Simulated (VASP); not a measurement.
# YSe (I4/mmm) in VASP: further runs

The runs below take YSe through single point, with r2SCAN.

All numbers are computed with VASP 6.6.1; they aren't measurements. Logs are shortened: lines on timing, memory, paths and dates and some standing lists are left out, and cuts for length are marked.

### 1 The cell of the first run

It takes space group I4/mmm (No. 139, tetragonal). The conventional cell has a = 3.965 Å, b = 3.965 Å, c = 5.703 Å, α = 90.00°, β = 90.00°, γ = 90.00°. Within 3.7 Å of Y (site symmetry 4/mmm) lie 6 Se at 2.80 to 2.85 Å. Se (site symmetry 4/mmm) has 6 Y at 2.80 to 2.85 Å within 3.7 Å.

### 2 Single point, r2SCAN

Contents of POSCAR:

```
YSe
1.0
    0.0000000000      2.8039750000      2.8515000000
    2.8039750000      0.0000000000      2.8515000000
    2.8039750000      2.8039750000      0.0000000000
Y Se
1 1
Direct
    0.5000000000      0.5000000000      0.5000000000
    0.0000000000      0.0000000000      0.0000000000
```

Contents of INCAR.step1:

```
SYSTEM = YSe
PREC = Accurate
ENCUT = 520
ISMEAR = -1
SIGMA = 0.1
LREAL = .FALSE.
LASPH = .TRUE.
NELM = 100
NBANDS = 16
GGA = PE
ALGO = Normal
EDIFF = 1E-4
LWAVE = .TRUE.
LCHARG = .FALSE.
```

Contents of INCAR.step2:

```
SYSTEM = YSe
PREC = Accurate
ENCUT = 520
EDIFF = 1E-7
ISMEAR = -1
SIGMA = 0.1
LREAL = .FALSE.
LASPH = .TRUE.
NELM = 100
ALGO = Normal
ISIF = 2
LWAVE = .FALSE.
LCHARG = .TRUE.
METAGGA = R2SCAN
LMIXTAU = .TRUE.
LELF = .TRUE.
LVHAR = .TRUE.
NBANDS = 16
ISTART = 1
```

Contents of KPOINTS:

```
Automatic mesh
0
G
  11 11 11
  0 0 0
```

Potentials or basis: VASP PAW PBE potentials, release 64 (Y_sv, Se).

Launch:

```sh
$ cat potpaw_PBE.64/Y_sv/POTCAR potpaw_PBE.64/Se/POTCAR > POTCAR
$ cp INCAR.step1 INCAR
$ mpirun -np 1 vasp_std > vasp.out
$ cp INCAR.step2 INCAR
$ mpirun -np 1 vasp_std > vasp.out
```

OUTCAR:

```text
SYSTEM = YSe
   PREC = Accurate
   ENCUT = 520
   EDIFF = 1E-7
   ISMEAR = -1
   LREAL = .FALSE.
   LASPH = .TRUE.
   NELM = 100
   ISIF = 2
   METAGGA = R2SCAN
   ISTART = 1

 ion  position               nearest neighbor table
   1  0.500  0.500  0.500-   2 2.80   2 2.80   2 2.80   2 2.80   2 2.85   2 2.85
   2  0.000  0.000  0.000-   1 2.80   1 2.80   1 2.80   1 2.80   1 2.85   1 2.85

  LATTYP: Found a body centered tetragonal cell.
 ALAT       =     3.9654194736
 C/A-ratio  =     1.4381832838

  Lattice vectors:

 A1 = (  -2.8039750000,   0.0000000000,   2.8515000000)
 A2 = (   2.8039750000,   0.0000000000,   2.8515000000)
 A3 = (   0.0000000000,   2.8039750000,  -2.8515000000)

Analysis of symmetry for initial positions (statically):
=====================================================================
 Subroutine PRICEL returns:
 Original cell was already a primitive cell.

 Routine SETGRP: Setting up the symmetry group for a
 body centered tetragonal supercell.

 Subroutine GETGRP returns: Found 16 space group operations
 (whereof 16 operations were pure point group operations)
 out of a pool of 16 trial point group operations.

The static configuration has the point symmetry D_4h.

Analysis of symmetry for dynamics (positions and initial velocities):
=====================================================================
 Subroutine PRICEL returns:
 Original cell was already a primitive cell.

 Routine SETGRP: Setting up the symmetry group for a
 body centered tetragonal supercell.

 Subroutine GETGRP returns: Found 16 space group operations
 (whereof 16 operations were pure point group operations)
 out of a pool of 16 trial point group operations.

The dynamic configuration has the point symmetry D_4h.

 Subroutine INISYM returns: Found 16 space group operations
 (whereof 16 operations are pure point group operations),
 and found     1 'primitive' translations

----------------------------------------------------------------------------------------

                                     Primitive cell

  volume of cell :      44.8386

  direct lattice vectors                    reciprocal lattice vectors
     0.000000000  2.803975000  2.851500000    -0.178318280  0.178318280  0.175346309
     2.803975000  0.000000000  2.851500000     0.178318280 -0.178318280  0.175346309
     2.803975000  2.803975000  0.000000000     0.178318280  0.178318280 -0.175346309

  length of vectors
     3.999165919  3.999165919  3.965419474     0.307150039  0.307150039  0.307150039

  position of ions in fractional coordinates (direct lattice)
     0.500000000  0.500000000  0.500000000
     0.000000000  0.000000000  0.000000000

  ion indices of the primitive-cell ions
   primitive index   ion index
                 1           1
                 2           2

----------------------------------------------------------------------------------------

 KPOINTS: Automatic mesh

Automatic generation of k-mesh.
 Grid dimensions read from file:
 generate k-points for:   11   11   11

 Generating k-lattice:

  Cartesian coordinates                     Fractional coordinates (reciprocal lattice)
    -0.016210753  0.016210753  0.015940574     0.090909091 -0.000000000  0.000000000
     0.016210753 -0.016210753  0.015940574    -0.000000000  0.090909091  0.000000000
     0.016210753  0.016210753 -0.015940574     0.000000000  0.000000000  0.090909091

  Length of vectors
     0.027922731  0.027922731  0.027922731

  Shift w.r.t. Gamma in fractional coordinates (k-lattice)
     0.000000000  0.000000000  0.000000000

 Subroutine IBZKPT returns following result:
 ===========================================

 Found    126 irreducible k-points:

 Following reciprocal coordinates:
            Coordinates               Weight
  0.000000  0.000000  0.000000      1.000000
  0.090909  0.000000  0.000000      8.000000
  0.181818  0.000000  0.000000      8.000000
  0.272727  0.000000  0.000000      8.000000
  0.363636  0.000000  0.000000      8.000000
  0.454545  0.000000  0.000000      8.000000
[... 16 lines left out ...]
 -0.272727  0.181818  0.000000      8.000000
 -0.181818  0.181818  0.000000      4.000000
 [... further k-points ...]
   k-points           NKPTS =    126   k-points in BZ     NKDIM =    126   number of bands    NBANDS=     16
   number of dos      NEDOS =    301   number of ions     NIONS =      2
   total plane-waves  NPLWV =  27000
   dimension x,y,z NGX =    30 NGY =   30 NGZ =   30
   dimension x,y,z NGXF=    60 NGYF=   60 NGZF=   60
   ions per type =               1   1
   NGX,Y,Z   is equivalent  to a cutoff of  12.47, 12.47, 12.58 a.u.
   NGXF,Y,Z  is equivalent  to a cutoff of  24.94, 24.94, 25.15 a.u.
 SYSTEM =  YSe
   PREC   = accura    normal or accurate (medium, high low for compatibility)
   ISTART =      1    job   : 0-new  1-cont  2-samecut
   ICHARG =      0    charge: 1-file 2-atom 10-const
   ISPIN  =      1    spin polarized calculation?
   LNONCOLLINEAR =      F non collinear calculations
   LSORBIT =      F    spin-orbit coupling
   LASPH  =      T    aspherical Exc in radial PAW
   ENCUT  =  520.0 eV  38.22 Ry    6.18 a.u.   7.44  7.44  7.37*2*pi/ulx,y,z
   NELM   =    100;   NELMIN=  2; NELMDL=  0     # of ELM steps
   EDIFF  = 0.1E-06   stopping-criterion for ELM
   LREAL  =      F    real-space projection
   EDIFFG = 0.1E-05   stopping-criterion for IOM
   NSW    =      0    number of steps for IOM
   IBRION =     -1    ionic relax: 0-MD 1-quasi-New 2-CG
   NFREE  =      0    steps in history (QN), initial steepest desc. (CG)
   ISIF   =      2    stress and relaxation
   ISYM   =      2    0-nonsym 1-usesym 2-fastsym
   POTIM  = 0.5000    time-step for ionic-motion
   TEBEG  =    0.0;   TEEND  =   0.0 temperature during run
   PSTRESS=    0.0 pullay stress
   NELECT =      17.0000    total number of electrons
   NUPDOWN=      -1.0000    fix difference up-down
   EMIN   =  10.00;   EMAX   =-10.00  energy-range for DOS
   EFERMI =   0.00;   METHOD = LEGACY
   ISMEAR =    -1;   SIGMA  =   0.10  broadening in eV -4-tet -1-fermi 0-gaus
   EFERMI_NEDOS =   21; number of points for ismear=-14 and -15
   IALGO  =     38    algorithm
   IMIX   =      4    mixing-type and parameters
     AMIX     =   0.40;   BMIX     =  1.00
     AMIX_MAG =   1.60;   BMIX_MAG =  1.00
  volume/ion in A,a.u.               =      22.42       151.29
  Fermi-wavevector in a.u.,A,eV,Ry     =   1.184879  2.239096 19.101732  1.403938
  Thomas-Fermi vector in A             =   2.321084
   LORBIT       =      0    0 simple, 1 ext, 2 COOP (PROOUT), +10 PAW based schemes
   METAGGA = R2SCAN    functional components
   LHFCALC =     F    Hartree Fock is set to
   AEXX    =    0.0000 exact exchange contribution
   IVDW    =     0    specifies the selected vdW correction
   LEPSILON=     F    determine dielectric tensor
   LRPA    =     F    only Hartree local field effects (RPA)
 non-spin polarized calculation
  energy-cutoff  :      520.00
  volume of cell :       44.84
 maximum number of plane-waves:      1243
 NGX is ok and might be reduce to    30
   NGX = 15   NGY = 15   NGZ = 15

 number of electron      17.0000000 magnetization

 Free energy of the ion-electron system (eV)
  ---------------------------------------------------
  ext. energy  EPLUGINS =         0.00000000
  ---------------------------------------------------
  free energy    TOTEN  =       -38.58210513 eV

  energy without entropy =      -38.55046143  energy(sigma->0) =      -38.56628328

 E-fermi :   6.6143     XC(G=0): -10.9528

 val. band max:        6.5981862518   @ k =   0.4545   0.1818   0.0000
 cond. band min:       6.6325562850   @ k =  -0.0909  -0.0000   0.0909
 fundamental gap:      0.0343700333
 Fermi energy:         6.6142572893

 k-point     1 :       0.0000    0.0000    0.0000
  band No.  band energies     occupation
      1     -38.6141      2.00000
      2     -17.9362      2.00000
      3     -17.9362      2.00000
      4     -17.9333      2.00000
      5      -9.5978      2.00000
      6       3.1072      2.00000
[... 8 lines left out ...]
     15      13.2091      0.00000
     16      19.1990      0.00000

 k-point     2 :       0.0909    0.0000    0.0000
  band No.  band energies     occupation
      1     -38.6123      2.00000
      2     -17.9666      2.00000
      3     -17.9374      2.00000
      4     -17.9361      2.00000
      5      -9.5078      2.00000
      6       2.6067      2.00000
[... 8 lines left out ...]
     15      13.5730      0.00000
     16      18.2543      0.00000

 k-point     3 :       0.1818    0.0000    0.0000
  band No.  band energies     occupation
      1     -38.6076      2.00000
      2     -18.0485      2.00000
      3     -17.9413      2.00000
      4     -17.9406      2.00000
      5      -9.2606      2.00000
      6       1.5400      2.00000
[... 8 lines left out ...]
     15      14.3668      0.00000
     16      16.9421      0.00000

 k-point     4 :       0.2727    0.0000    0.0000
  band No.  band energies     occupation
      1     -38.6014      2.00000
      2     -18.1520      2.00000
      3     -17.9481      2.00000
      4     -17.9447      2.00000
      5      -8.9205      2.00000
      6       0.4717      2.00000
[... 8 lines left out ...]
     15      14.4930      0.00000
     16      15.7209      0.00000
[... 324 lines left out ...]
 k-point    22 :      -0.3636    0.1818    0.0000
  band No.  band energies     occupation
      1     -38.5903      2.00000
      2     -18.2436      2.00000
      3     -18.0239      2.00000
      4     -17.9577      2.00000
      5      -8.4785      2.00000
      6      -0.4247      2.00000
[... 8 lines left out ...]
     15      13.8623      0.00000
     16      14.5666      0.00000

 k-point    23 :      -0.2727    0.1818    0.0000
  band No.  band energies     occupation
      1     -38.5939      2.00000
      2     -18.2050      2.00000
      3     -18.0168      2.00000
      4     -17.9456      2.00000
      5      -8.6223      2.00000
      6      -0.1613      2.00000
[... 8 lines left out ...]
     15      14.2449      0.00000
     16      15.0722      0.00000

 k-point    24 :      -0.1818    0.1818    0.0000
  band No.  band energies     occupation
      1     -38.5991      2.00000
      2     -18.1496      2.00000
      3     -17.9940      2.00000
      4     -17.9373      2.00000
      5      -8.8527      2.00000
      6       0.3332      2.00000
[... 8 lines left out ...]
     15      14.6938      0.00000
     16      14.9797      0.00000

 [... further k-points ...]

------------------------ aborting loop because EDIFF is reached ----------------------------------------

  FORCE on cell =-STRESS in cart. coord.  units (eV):
  Direction    XX          YY          ZZ          XY          YZ          ZX
  --------------------------------------------------------------------------------------
  -------------------------------------------------------------------------------------
  Total        2.1171493      2.1171493      1.0148476      0.0000000      0.0000000      0.0000000
  in kB       75.6502604     75.6502604     36.2626700      0.0000000      0.0000000      0.0000000
  external PRESSURE =      62.5210636 kB  Pullay stress =       0.0000000 kB

 VOLUME and BASIS-vectors are now :
 -----------------------------------------------------------------------------
  energy-cutoff  :      520.00
  volume of cell :       44.84
      direct lattice vectors                 reciprocal lattice vectors
     0.000000000  2.803975000  2.851500000    -0.178318280  0.178318280  0.175346309
     2.803975000  0.000000000  2.851500000     0.178318280 -0.178318280  0.175346309
     2.803975000  2.803975000  0.000000000     0.178318280  0.178318280 -0.175346309

 POSITION                                       TOTAL-FORCE (eV/Angst)
 -----------------------------------------------------------------------------------
      2.80397      2.80397      2.85150         0.000000      0.000000      0.000000
      0.00000      0.00000      0.00000         0.000000      0.000000      0.000000
 -----------------------------------------------------------------------------------
    total drift:                                0.000000     -0.000000      0.000000

  FREE ENERGIE OF THE ION-ELECTRON SYSTEM (eV)
  ---------------------------------------------------
  free  energy   TOTEN  =       -38.5821051340 eV

  energy  without entropy=      -38.5504614271  energy(sigma->0) =      -38.56628328
```

Run time: 3.9 min. Hardware: 1 thread of Intel Xeon 6975P-C (Granite Rapids), shared host; peak memory 0.26 GiB.

Results:

```
Free energy            : -38.5821 eV
Pressure               : 6.3 GPa
Band gap on the k mesh : zero (an odd number of electrons rules out a gap without spin polarisation)
```

Caveat: the cell stands under pressure; the PAW data sets were made with another functional, which shifts forces and pressure a little; an odd number of electrons without spin polarisation forces a metal; a magnetic or distorted state may lie lower.

### 3 Single point, r2SCAN

This run uses another cell than the first one, of 23.96 Å³/atom.

Contents of POSCAR:

```
YSe
1.0
    0.0000000000      2.8990250000      2.8515000000
    2.8990250000      0.0000000000      2.8515000000
    2.8990250000      2.8990250000      0.0000000000
Y Se
1 1
Direct
    0.5000000000      0.5000000000      0.5000000000
    0.0000000000      0.0000000000      0.0000000000
```

Contents of INCAR.step1:

```
ALGO = Normal
EDIFF = 1E-4
ENCUT = 520
GGA = PE
ISMEAR = -1
LASPH = True
LCHARG = False
LREAL = False
LWAVE = True
NBANDS = 16
NELM = 80
PREC = Accurate
SIGMA = 0.1
```

Contents of INCAR.step2:

```
ALGO = Normal
EDIFF = 1E-7
ENCUT = 520
ISIF = 2
ISMEAR = -1
ISTART = 1
LASPH = True
LCHARG = False
LMIXTAU = True
LREAL = False
LWAVE = False
METAGGA = R2SCAN
NBANDS = 16
NELM = 80
PREC = Accurate
SIGMA = 0.1
```

Contents of KPOINTS:

```
k-points
0
Gamma
  11 11 11
```

Potentials or basis: VASP PAW PBE potentials, release 64 (Y_sv, Se).

Launch:

```sh
$ cat potpaw_PBE.64/Y_sv/POTCAR potpaw_PBE.64/Se/POTCAR > POTCAR
$ cp INCAR.step1 INCAR
$ mpirun -np 1 vasp_std > vasp.out
$ cp INCAR.step2 INCAR
$ mpirun -np 1 vasp_std > vasp.out
```

It took 4.3 min on 1 thread of Intel Xeon 6975P-C (Granite Rapids), shared host; peak memory 0.26 GiB.

It converged, with:

```yaml
Free_energy: -38.6377 eV
Pressure: -0.2 GPa
Band_gap_on_the_k_mesh: zero (an odd number of electrons rules out a gap without spin polarisation)
```

Stress tensor (GPa, compression positive):
```
-1.17  0.00  0.00
 0.00 -1.17  0.00
 0.00  0.00  1.85
```

Levels at points of the mesh, in eV from the Fermi level:
```
           k point  band 6  band 7  band 8  band 9  band 10  band 11  band 12  band 13
(0.00, 0.00, 0.00)   -3.53   -3.53   -3.50   -0.25    -0.25    -0.10     0.55     0.56
```

Caveat: the PAW data sets were made with another functional, which shifts forces and pressure a little; an odd number of electrons without spin polarisation forces a metal; a magnetic or distorted state may lie lower.

The gap in the log of VASP goes by the Fermi energy; the results here count the filled bands.